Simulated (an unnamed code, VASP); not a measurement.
# Cross-check of EuS between VASP and the unnamed code

Aim: how closely do two programs agree when they are given the same cell, functional and k mesh?

Method: plane waves, with VASP 6.6.1 beside it; band structure at LDA, in the unnamed code.

### Step 1. The structure

The structure is cubic, space group Fm-3m (No. 225). Conventional cell: a = 5.654 Å, b = 5.654 Å, c = 5.654 Å, α = 90.00°, β = 90.00°, γ = 90.00°. Eu has 6 S at 2.83 Å nearest. S has 6 Eu at 2.83 Å nearest. Farther neighbours and most contacts between anions are not listed.

Coordinates:

```cif
data_structure
_symmetry_space_group_name_H-M 'P 1'
_symmetry_Int_Tables_number 1
_cell_length_a 3.9979
_cell_length_b 3.9979
_cell_length_c 3.9979
_cell_angle_alpha 60.000
_cell_angle_beta 60.000
_cell_angle_gamma 60.000
_cell_volume 45.19
loop_
_atom_site_label
_atom_site_type_symbol
_atom_site_fract_x
_atom_site_fract_y
_atom_site_fract_z
_atom_site_occupancy
Eu1 Eu 0.00000 0.00000 0.00000 1
S2 S 0.50000 0.50000 0.50000 1
```

### Step 2. The unnamed code: band structure, LDA

The unnamed code runs on its default PAW (the set named soft_2) files.

The same path points are solved in both programs, so levels can be compared one by one.

Input file input.yaml:

```yaml
crystal:
  lattice:
    - [0.0, 2.8269759171, 2.8269759171]
    - [2.8269759171, 0.0, 2.8269759171]
    - [2.8269759171, 2.8269759171, 0.0]
  atoms:
    - { symbol: Eu, position: [0.0, 0.0, 0.0], spin: 7.0 }
    - { symbol: S, position: [0.5, 0.5, 0.5] }
hamiltonian:
  xc: lda
  pseudopotentials: { kind: paw }
magnetization:
  spin_polarized: true
kpoints:
  mp_grid: { grid: [6, 6, 6] }
  band_path:
    path:
      - [0.0, 0.0, 0.0]
      - [0.16667, 0.0, 0.16667]
      - [0.33333, 0.0, 0.33333]
      - [0.5, 0.0, 0.5]
      - [0.5, 0.08333, 0.58333]
      - [0.5, 0.19444, 0.69444]
      - [0.5, 0.25, 0.75]
      - [0.45833, 0.29167, 0.75]
      - [0.40278, 0.34722, 0.75]
      - [0.375, 0.375, 0.75]
      - [0.20833, 0.20833, 0.41667]
      - [0.08333, 0.08333, 0.16667]
      - [0.0, 0.0, 0.0]
      - [0.22222, 0.22222, 0.22222]
      - [0.38889, 0.38889, 0.38889]
      - [0.51389, 0.47222, 0.51389]
      - [0.55556, 0.38889, 0.55556]
      - [0.61111, 0.27778, 0.61111]
      - [0.61111, 0.25, 0.63889]
      - [0.56944, 0.25, 0.68056]
      - [0.51389, 0.25, 0.73611]
      - [0.5, 0.27778, 0.72222]
      - [0.5, 0.38889, 0.61111]
      - [0.5, 0.47222, 0.52778]
      - [0.48611, 0.48611, 0.52778]
      - [0.43056, 0.43056, 0.63889]
      - [0.38889, 0.38889, 0.72222]
      - [0.59722, 0.19444, 0.59722]
      - [0.55556, 0.11111, 0.55556]
      - [0.5, 0.0, 0.5]
    npoints: 1
scf:
  occupations: { method: gaussian, width: 0.03 }
  n_extra_bands: 12
output:
  forces: true
  stress: true
  eigenvalues: true
```

Launch:

```console
$ dft run input.yaml --threads 2 --pin off --max-ram 4608MiB --backend cpu --events-out ev --progress --plain --runs-dir out
```

Numbers of over 12 decimals in the logs are rounded to 6 here.

The program printed:

```text
scf.n_extra_bands = 12 over 12 filled bands (N_el = 23.0): the run solves 24 bands
Engine: dft, aarch64-unknown-linux-gnu
Pseudopotentials: kind: paw
Pseudopotential: Eu, paw, valence charge 17, recommended cutoff 420 eV (normal), Eu.paw
Pseudopotential: S, paw, valence charge 6, recommended cutoff 420 eV (normal), S.paw
Functional definition: SPW92
  exchange = slater_x
  correlation = pw_c
Crystal: 2 atoms, lattice volume = 45.185 Å³
Basis set: ecut = 420 eV, 893 PW (Γ)
Bands: 24, of which v1, the nominal top of the filled ones, is band 12 counted from 1 (11 counted from 0)
Symmetry: 48 space group operations
Space group: Fm-3m (ITA 225), of the structure as read, at distance tolerance 3.6e-5 Å
Magnetic group: BNS 225.116 (UNI 1618), of the structure as read, at distance tolerance 3.6e-5 Å
k-points: 16 of 216
Non-local potential: Eu, projectors of the file, l = 0: 3, l = 1: 2, l = 2: 2, l = 3: 3
Non-local potential: S, projectors of the file, l = 0: 2, l = 1: 2, l = 2: 2
PAW form: soft (Blöchl's): semilocal exchange-correlation on the pseudo side does not see the compensation charge
PAW frozen core: Eu, regenerated for the run's functional, and the local potential with it (the file was generated under x = pbe(κ = 0.804, μ = 0.219515), c = pbe(β = 0.066725))
PAW frozen core: S, regenerated for the run's functional, and the local potential with it (the file was generated under x = pbe(κ = 0.804, μ = 0.219515), c = pbe(β = 0.066725))
PAW one-centre angular grid: Eu, 590 points (default); XC on 64 Gauss nodes
PAW one-centre angular grid: S, 110 points (default); XC on 64 Gauss nodes
Initial density: superposition of atomic densities (chi_scale 0.1, normalization cell)
Starting moments: Σ|m| = 7 μB on 1 of 2 sites
Initial wavefunctions: pseudopotential atomic-orbital guess
Functional: x = slater, c = lda
iter 1 solved again at ethr=2.68e-3 eV; its pass at ethr=3.10e-3 eV (dr2=6.17e-1 eV) is discarded
SCF iter   1: F=—  HF=-9439.381431 eV  |F-HF|=—  |Δ(HF+E_count)|=         —  Δρ=3.27e-2 (↑3.27e-2 ↓2.36e-2)  dr2=6.05e-1  dr2_m=2.44e-1  M=6.698 μB ∫|m|=6.791 μB  β_m=0.30  ethr=2.68e-3  ⟨swp⟩=1.0  Hψ=4898  notcnv=0
Mixer restart at iter 1: flushing history
preconditioner: auto → none  [insulator: Δε(μ)=0.083 eV  Ē_g=13.767 eV  σ=0.030 eV  W_gap=0.74  n_scr=14 (ndim 8)  ℏωp=25.3 eV  f_vac=0.000  D(μ)=3.02/eV (n_scr^D=26)  ε∞_Penn≈4.4]
SCF iter   2: F=—  HF=-9439.388104 eV  |F-HF|=—  |Δ(HF+E_count)|=   6.67e-3  Δρ=2.00e-2 (↑2.00e-2 ↓1.52e-2)  dr2=1.03e-1  dr2_m=1.10e-1  M=6.698 μB ∫|m|=6.801 μB  β_m=0.43  ethr=2.63e-3  ⟨swp⟩=2.9  Hψ=1405  notcnv=0
SCF iter   3: F=—  HF=-9439.579345 eV  |F-HF|=—  |Δ(HF+E_count)|=   1.91e-1  Δρ=1.05e-2 (↑1.05e-2 ↓6.27e-3)  dr2=1.67e-2  dr2_m=2.62e-2  M=6.736 μB ∫|m|=6.844 μB  β_m=0.67  ethr=4.47e-4  ⟨swp⟩=2.5  Hψ=1598  notcnv=0  defer=60
SCF iter   4: F=—  HF=-9439.751722 eV  |F-HF|=—  |Δ(HF+E_count)|=         —  Δρ=4.93e-3 (↑4.93e-3 ↓1.80e-3)  dr2=6.41e-3  dr2_m=3.23e-3  M=6.842 μB ∫|m|=6.942 μB  β_m=0.67  ethr=7.27e-5  ⟨swp⟩=3.3  Hψ=1869  notcnv=0  defer=72
Mixer restart at iter 4: flushing history
SCF iter   5: F=—  HF=-9439.778797 eV  |F-HF|=—  |Δ(HF+E_count)|=   2.71e-2  Δρ=2.48e-3 (↑2.48e-3 ↓1.23e-3)  dr2=1.00e-3  dr2_m=1.07e-3  M=6.880 μB ∫|m|=6.977 μB  β_m=0.84  ethr=2.79e-5  ⟨swp⟩=2.8  Hψ=1761  notcnv=0  defer=72
SCF iter   6: F=—  HF=-9439.800668 eV  |F-HF|=—  |Δ(HF+E_count)|=   2.19e-2  Δρ=4.09e-3 (↑4.09e-3 ↓4.34e-4)  dr2=6.40e-3  dr2_m=1.66e-3  M=6.917 μB ∫|m|=7.018 μB  β_m=0.26  ethr=4.36e-6  ⟨swp⟩=2.2  Hψ=1510  notcnv=0  defer=72  recentre
SCF iter   7: F=—  HF=-9439.795841 eV  |F-HF|=—  |Δ(HF+E_count)|=   4.83e-3  Δρ=1.43e-3 (↑1.43e-3 ↓8.56e-4)  dr2=2.31e-4  dr2_m=4.11e-4  M=6.914 μB ∫|m|=7.010 μB  β_m=0.48  ethr=4.36e-6  ⟨swp⟩=2.0  Hψ=1442  notcnv=0  defer=72
SCF iter   8: F=—  HF=-9439.806193 eV  |F-HF|=—  |Δ(HF+E_count)|=   1.04e-2  Δρ=9.75e-4 (↑9.75e-4 ↓6.51e-4)  dr2=2.79e-4  dr2_m=2.10e-4  M=6.917 μB ∫|m|=7.023 μB  β_m=0.69  ethr=1.00e-6  ⟨swp⟩=3.7  Hψ=2016  notcnv=0  defer=72
SCF iter   9: F=—  HF=-9439.806631 eV  |F-HF|=—  |Δ(HF+E_count)|=   4.38e-4  Δρ=2.80e-4 (↑2.80e-4 ↓2.69e-4)  dr2=3.46e-6  dr2_m=2.98e-5  M=6.917 μB ∫|m|=7.021 μB  β_m=0.84  ethr=1.00e-6  ⟨swp⟩=2.0  Hψ=1470  notcnv=0  defer=72
SCF iter  10: F=—  HF=-9439.806670 eV  |F-HF|=—  |Δ(HF+E_count)|=   3.90e-5  Δρ=2.51e-4 (↑2.51e-4 ↓1.35e-4)  dr2=1.98e-5  dr2_m=1.18e-5  M=6.917 μB ∫|m|=7.020 μB  β_m=0.84  ethr=1.50e-8  ⟨swp⟩=2.3  Hψ=1346  notcnv=0  defer=72
SCF iter  11: F=—  HF=-9439.806708 eV  |F-HF|=—  |Δ(HF+E_count)|=   3.80e-5  Δρ=8.27e-5 (↑8.27e-5 ↓5.25e-5)  dr2=1.66e-6  dr2_m=1.55e-6  M=6.917 μB ∫|m|=7.019 μB  β_m=0.92  ethr=1.50e-8  ⟨swp⟩=2.1  Hψ=1139  notcnv=0  defer=72
SCF iter  12: F=—  HF=-9439.806713 eV  |F-HF|=—  |Δ(HF+E_count)|=   4.65e-6  Δρ=2.70e-5 (↑2.70e-5 ↓1.66e-5)  dr2=1.83e-7  dr2_m=1.60e-7  M=6.917 μB ∫|m|=7.019 μB  β_m=0.96  ethr=7.20e-9  ⟨swp⟩=2.2  Hψ=1108  notcnv=0  defer=72
SCF iter  13: F=—  HF=-9439.806713 eV  |F-HF|=—  |Δ(HF+E_count)|=   4.33e-7  Δρ=5.67e-6 (↑5.67e-6 ↓2.68e-6)  dr2=9.94e-9  dr2_m=5.52e-9  M=6.917 μB ∫|m|=7.019 μB  β_m=0.98  ethr=7.95e-10  ⟨swp⟩=2.1  Hψ=1085  notcnv=0  defer=72
SCF iter  14: F=-9439.806713 eV  HF=-9439.806713 eV  |F-HF|=1.93e-10  |Δ(HF+E_count)|=   1.90e-8  Δρ=6.45e-7 (↑6.45e-7 ↓3.52e-8)  dr2=1.97e-10  dr2_m=4.12e-11  M=6.917 μB ∫|m|=7.019 μB  ethr=4.32e-11  ⟨swp⟩=5.8  Hψ=3268  notcnv=0
SCF 1 converged in 14 iterations: F = -9439.806713 eV  dr2 = 1.97e-10
  greatest PAW one-centre occupation: 1.000 electrons in one spin orbital (limit 2), on the Eu atom at site 0 (counted from 0), in its partial waves of l = 0
NSCF: frozen V_eff on 30 k-points
SCF converged after 14 iterations
Magnetization: 6.9167 μB (14.9583 up, 8.0417 down)
Absolute magnetization: 7.0189 μB (∫|ρ↑−ρ↓|, with the PAW one-centre terms)
Spin contamination: 0.0111 ħ² per cell (⟨S²⟩ above its minimum at these occupations)
Per-site moments (μB) at R_I (Å): [(6.631578, 1.166128), (-0.040308, 1.166128)]
Free energy (F): -9439.806713 eV
Harris-Foulkes:  -9439.806713 eV  (|F-HF|=1.93e-10)
Internal energy: -9439.805705 eV  (E = F + TS)
E sigma→0 (E₀):  -9439.806209 eV
Entropy (-TS):   -0.001008 eV (-0.504 meV/atom)
Fermi energy:    11.990119 eV
--- Per-component energies (eV) ---
  E_band       = 30.541221
  E_kinetic    = 468.251638
  E_local      = -1981.974213  (includes V_loc(G=0)·N_el)
  E_nonlocal   = 499.201241
  E_hartree    = 783.762399
  E_xc         = -276.955252
  E_vxc        = -296.673929  (∫ρ·V_xc dr)
  E_paw        = -6752.803305  (= ΣΔE_a)
  E_vpaw       = -225.787590  (= ΣTr[D̂ρ^β])
  E_aug_tail   = 0.000001  (compensation charges beyond the density's cutoff)
  E_ewald      = -2180.576301
  E_core_change = 1.288086  (= ΣΔE_core)
  E_smearing   = -0.001008  (= −TS)
  E_closure    = 0.000000  (closes the sum)
  Σ components = -9439.806713   (vs F -9439.806713, Δ=0.00e0)
--- Forces (eV/Å), atoms counted from 1 ---
  atom   1  Eu     0.00000000     0.00000000     0.00000000
  atom   2  S      0.00000000    -0.00000000    -0.00000000
  max |Σ_I F_I| component: 4.84e-30 eV/Å
--- Stress (GPa, compression-positive) ---
        0.174083       0.000000       0.000000
        0.000000       0.174083      -0.000000
        0.000000       0.000000       0.174083
  P = ⅓ Tr σ = 0.1741 GPa (1.741 kbar)
--- Band table (eV; the first three rows and the last of 32) ---
  k-point 0 ↑: bands = [... 8 lower, 11.5128, 11.7325, 11.7325, 11.7325, 12.2148, 12.2148, 12.2148, 12.9129, ... 8 higher]
  k-point 1 ↑: bands = [... 8 lower, 11.4784, 11.6583, 11.6583, 11.7340, 11.8369, 11.8801, 11.8801, 13.3234, ... 8 higher]
  k-point 2 ↑: bands = [... 8 lower, 11.4665, 11.5758, 11.5758, 11.6993, 11.6993, 11.7251, 11.7371, 14.1141, ... 8 higher]
  k-point 15 ↓: bands = [... 8 lower, 12.7745, 15.2614, 15.9491, 15.9864, 16.0039, 16.0770, 16.1754, 16.4275, ... 8 higher]
```

Run time: 3.8 s. Hardware: 2 threads of Arm Neoverse V1, shared host; peak memory 0.34 GiB.

Reading the cycles: dr2 is the Hartree energy of the density residual (eV), the measure of convergence; HF is the Harris–Foulkes estimate of the energy, which meets the free energy F at convergence.

[end of part 1 of 2]

[Lines on the potential files, build, host, timing and source positions are cut from VASP's logs without a mark.]

[Logs are printed without paths, hosts, clocks, repeated set-up lines and the standing remarks that a program may print on its own settings, such as how far it seeks lower states.]

[Hosts, paths, dates, database ids (printed as entryN), source tags and the programs' standing remarks are cut or masked in the printed files.]
